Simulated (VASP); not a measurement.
# HfNi (Cmcm) in VASP: single point with PBEsol

Aim: the single point of HfNi with PBEsol.

Everything below comes from runs of VASP 6.6.1. Logs are shortened: lines on timing, memory, paths and dates and some standing lists are left out, and cuts for length are marked.

## 1. The cell of the first run

It takes space group Cmcm (No. 63, orthorhombic). The conventional cell has a = 3.114 Å, b = 9.564 Å, c = 3.924 Å, α = 90.00°, β = 90.00°, γ = 90.00°. Within 3.4 Å of Hf (site symmetry m2m) lie 7 Ni at 2.56 to 2.65 Å and 8 Hf at 3.11 to 3.30 Å. Within 3.4 Å of Ni (site symmetry m2m) lie 4 Ni at 2.54 to 3.11 Å and 7 Hf at 2.56 to 2.65 Å.

## 2. Single point, PBEsol, collinear spin, ferromagnetic start (14.61 Å³/atom)

Contents of INCAR:

```
SYSTEM = HfNi
ALGO = Normal
EDIFF = 1E-7
ENCUT = 520
GGA = PS
ISIF = 2
ISMEAR = -1
ISPIN = 2
LASPH = .True.
LCHARG = .True.
LELF = .True.
LMAXMIX = 4
LORBIT = 11
LREAL = .False.
LVHAR = .True.
LWAVE = .False.
MAGMOM = 0.6 0.6 1.5 1.5
NBANDS = 32
NELM = 150
PREC = Accurate
SIGMA = 0.08
```

Contents of KPOINTS:

```
k-points
0
Gamma
  9 9 7
  0 0 0
```

Contents of POSCAR:

```
HfNi
1.0
    1.5570466879     -4.7821609615      0.0000000000
    1.5570466879      4.7821609615      0.0000000000
    0.0000000000      0.0000000000      3.9242922747
Hf Ni
2 2
Direct
    0.8610144000      0.1389856000      0.7500000000
    0.1389856000      0.8610144000      0.2500000000
    0.5842545100      0.4157454900      0.7500000000
    0.4157454900      0.5842545100      0.2500000000
```

Potentials or basis: VASP PAW PBE potentials, release 64 (Hf_pv, Ni).

On the command line:

```bash
$ cat potpaw_PBE.64/Hf_pv/POTCAR potpaw_PBE.64/Ni/POTCAR > POTCAR
$ mpirun -np 1 vasp_std > vasp.out
```

OUTCAR:

```text
SYSTEM = HfNi
   EDIFF = 1E-7
   ENCUT = 520
   GGA = PS
   ISIF = 2
   ISMEAR = -1
   ISPIN = 2
   LASPH = .True.
   LORBIT = 11
   LREAL = .False.
   NELM = 150
   PREC = Accurate

 ion  position               nearest neighbor table
   1  0.861  0.139  0.750-   4 2.56   4 2.56   4 2.56   4 2.56   3 2.64   3 2.64   3 2.65   2 3.28
                             2 3.28   2 3.28   2 3.28   2 3.30   2 3.30
   2  0.139  0.861  0.250-   3 2.56   3 2.56   3 2.56   3 2.56   4 2.64   4 2.64   4 2.65   1 3.28
                             1 3.28   1 3.28   1 3.28   1 3.30   1 3.30
   3  0.584  0.416  0.750-   4 2.54   4 2.54   2 2.56   2 2.56   2 2.56   2 2.56   1 2.64   1 2.64
                             1 2.65
   4  0.416  0.584  0.250-   3 2.54   3 2.54   1 2.56   1 2.56   1 2.56   1 2.56   2 2.64   2 2.64
                             2 2.65

  LATTYP: Found a base centered orthorhombic cell.
 ALAT       =     3.1140933758
 B/A-ratio  =     3.0713022279
 C/A-ratio  =     1.2601716780

  Lattice vectors:

 A1 = (   1.5570466879,  -4.7821609615,   0.0000000000)
 A2 = (   1.5570466879,   4.7821609615,   0.0000000000)
 A3 = (   0.0000000000,   0.0000000000,   3.9242922747)

Analysis of symmetry for initial positions (statically):
=====================================================================
 Subroutine PRICEL returns:
 Original cell was already a primitive cell.

 Routine SETGRP: Setting up the symmetry group for a
 base centered orthorhombic supercell.

 Subroutine GETGRP returns: Found  8 space group operations
 (whereof  4 operations were pure point group operations)
 out of a pool of  8 trial point group operations.

The static configuration has the point symmetry C_2h.
 The point group associated with its full space group is D_2h.

Analysis of symmetry for dynamics (positions and initial velocities):
=====================================================================
 Subroutine PRICEL returns:
 Original cell was already a primitive cell.

 Routine SETGRP: Setting up the symmetry group for a
 base centered orthorhombic supercell.

 Subroutine GETGRP returns: Found  8 space group operations
 (whereof  4 operations were pure point group operations)
 out of a pool of  8 trial point group operations.

The dynamic configuration has the point symmetry C_2h.
 The point group associated with its full space group is D_2h.

Analysis of structural, dynamic, and magnetic symmetry:
=====================================================================
 Subroutine PRICEL returns:
 Original cell was already a primitive cell.

 Routine SETGRP: Setting up the symmetry group for a
 base centered orthorhombic supercell.

[... 140 lines left out ...]
 spin polarized calculation
  energy-cutoff  :      520.00
  volume of cell :       58.44
 maximum number of plane-waves:      1595
 NGX is ok and might be reduce to    40
   NGX = 19   NGY = 19   NGZ = 15

 number of electron      39.9999988 magnetization      -0.0000440

 number of electron      39.9999988 magnetization       0.0000002

 Free energy of the ion-electron system (eV)
  ---------------------------------------------------
  ext. energy  EPLUGINS =         0.00000000
  ---------------------------------------------------
  free energy    TOTEN  =       -35.24762729 eV

  energy without entropy =      -35.19736364  energy(sigma->0) =      -35.22249547

 E-fermi :   7.4749     XC(G=0): -12.7194

 val. band max:        7.4694061078   @ k =   0.0000   0.0000   0.1429
 cond. band min:       7.4928768847   @ k =   0.3333  -0.0000   0.2857
 fundamental gap:      0.0234707769
 Fermi energy:         7.4748856253

 spin component 1

 k-point     1 :       0.0000    0.0000    0.0000
  band No.  band energies     occupation
      1     -23.0218      1.00000
      2     -22.9728      1.00000
      3     -22.7015      1.00000
      4     -22.6282      1.00000
      5     -22.6010      1.00000
      6     -22.5593      1.00000
[... 829 lines left out ...]
     31      16.7933      0.00000
     32      18.0764      0.00000

 [... further k-points ...]

 spin component 2

 k-point     1 :       0.0000    0.0000    0.0000
  band No.  band energies     occupation
      1     -23.0218      1.00000
      2     -22.9728      1.00000
      3     -22.7015      1.00000
      4     -22.6282      1.00000
      5     -22.6010      1.00000
      6     -22.5593      1.00000
[... 829 lines left out ...]
     31      16.7933      0.00000
     32      18.0764      0.00000

 [... further k-points ...]

------------------------ aborting loop because EDIFF is reached ----------------------------------------

  FORCE on cell =-STRESS in cart. coord.  units (eV):
  Direction    XX          YY          ZZ          XY          YZ          ZX
  --------------------------------------------------------------------------------------
  -------------------------------------------------------------------------------------
  Total        4.8595741      4.4544456      5.0964774      0.0000000     -0.0000000      0.0000000
  in kB      133.2268098    122.1200780    139.7215896      0.0000000     -0.0000000      0.0000000
  external PRESSURE =     131.6894925 kB  Pullay stress =       0.0000000 kB

 VOLUME and BASIS-vectors are now :
 -----------------------------------------------------------------------------
  energy-cutoff  :      520.00
  volume of cell :       58.44
      direct lattice vectors                 reciprocal lattice vectors
     1.557046688 -4.782160961  0.000000000     0.321120750 -0.104555243  0.000000000
     1.557046688  4.782160961  0.000000000     0.321120750  0.104555243  0.000000000
     0.000000000  0.000000000  3.924292275     0.000000000  0.000000000  0.254823018

 POSITION                                       TOTAL-FORCE (eV/Angst)
 -----------------------------------------------------------------------------------
      1.55705     -3.45286      2.94322         0.000000      0.321928      0.000000
      1.55705      3.45286      0.98107         0.000000     -0.321928      0.000000
      1.55705     -0.80584      2.94322         0.000000     -0.036765     -0.000000
      1.55705      0.80584      0.98107         0.000000      0.036765     -0.000000
 -----------------------------------------------------------------------------------
    total drift:                                0.000000      0.000000     -0.000000

  FREE ENERGIE OF THE ION-ELECTRON SYSTEM (eV)
  ---------------------------------------------------
  free  energy   TOTEN  =       -35.2476272901 eV

  energy  without entropy=      -35.1973636440  energy(sigma->0) =      -35.22249547

 total charge

# of ion       s       p       d       tot
------------------------------------------
    1        0.406   6.538   1.666   8.611
    2        0.406   6.538   1.666   8.611
    3        0.651   0.586   8.374   9.611
    4        0.651   0.586   8.374   9.611
--------------------------------------------------
tot          2.113  14.249  20.081  36.443

 magnetization (x)

# of ion       s       p       d       tot
------------------------------------------
    1       -0.000   0.000   0.000   0.000
    2       -0.000   0.000   0.000   0.000
    3        0.000   0.000  -0.000  -0.000
    4        0.000   0.000  -0.000  -0.000
--------------------------------------------------
tot         -0.000   0.000  -0.000  -0.000
```

OSZICAR:

```text
N       E                     dE             d eps       ncg     rms          rms(c)
DAV:   1     0.261738192403E+03    0.26174E+03   -0.18777E+04 12872   0.146E+03
[... 14 lines left out ...]
DAV:  16    -0.352476321688E+02    0.15093E-03   -0.87272E-04 18680   0.301E-01    0.170E-01
DAV:  17    -0.352476345897E+02   -0.24209E-05   -0.35036E-05 15672   0.323E-02    0.146E-01
DAV:  18    -0.352476294413E+02    0.51484E-05   -0.45784E-06 16512   0.140E-02    0.709E-02
DAV:  19    -0.352476283667E+02    0.10746E-05   -0.82152E-06 19984   0.288E-02    0.161E-02
DAV:  20    -0.352476278874E+02    0.47926E-06   -0.12859E-06 15416   0.760E-03    0.844E-03
DAV:  21    -0.352476273522E+02    0.53526E-06   -0.48153E-07 14488   0.825E-03    0.228E-03
DAV:  22    -0.352476272901E+02    0.62092E-07   -0.15959E-07  8032   0.314E-03
   1 F= -.35247627E+02 E0= -.35222495E+02  d E =-.502636E-01  mag=     0.0000
```

stdout:

```text
POSCAR found type information on POSCAR HfNi
 POSCAR found :  2 types and       4 ions
 scaLAPACK will be used
 -----------------------------------------------------------------------------
|                                                                             |
|                                                                             |
|     You enforced a specific xc type in the INCAR file but a different       |
|     I HOPE YOU KNOW WHAT YOU ARE DOING!                                     |
|                                                                             |
 -----------------------------------------------------------------------------

 LDA part: xc-table for (Slater+PW92), standard interpolation
 POSCAR, INCAR and KPOINTS ok, starting setup
 FFT: planning ... GRIDC
 FFT: planning ... GRID_SOFT
 FFT: planning ... GRID
 WAVECAR not read
 entering main loop
```

It took 13 min on 1 thread of Intel Xeon Platinum 8259CL at 2.50GHz (Skylake/Cascade Lake), shared host; peak memory 0.44 GiB.

Results:

- Free energy: -35.2476 eV
- Pressure: 13.2 GPa
- Largest force: 0.322 eV/Å
- Band gap on the k mesh: zero (filled and empty bands overlap)
- Net moment: 0.00 μB per cell
- Valence electrons inside the program's atomic spheres: Hf 8.61; Ni 9.61

Forces on the atoms (eV/Å):
```
Hf   0.000  0.322  0.000
Hf   0.000 -0.322  0.000
Ni   0.000 -0.037  0.000
Ni   0.000  0.037  0.000
```

Caveat: the cell stands under pressure; the moments typed at the start vanished in this run; the PAW data sets were made with another functional, which shifts forces and pressure a little; spin-orbit coupling is left out, which moves the levels of the heavy elements.

The gap in the log of VASP goes by the Fermi energy; the results here count the filled bands.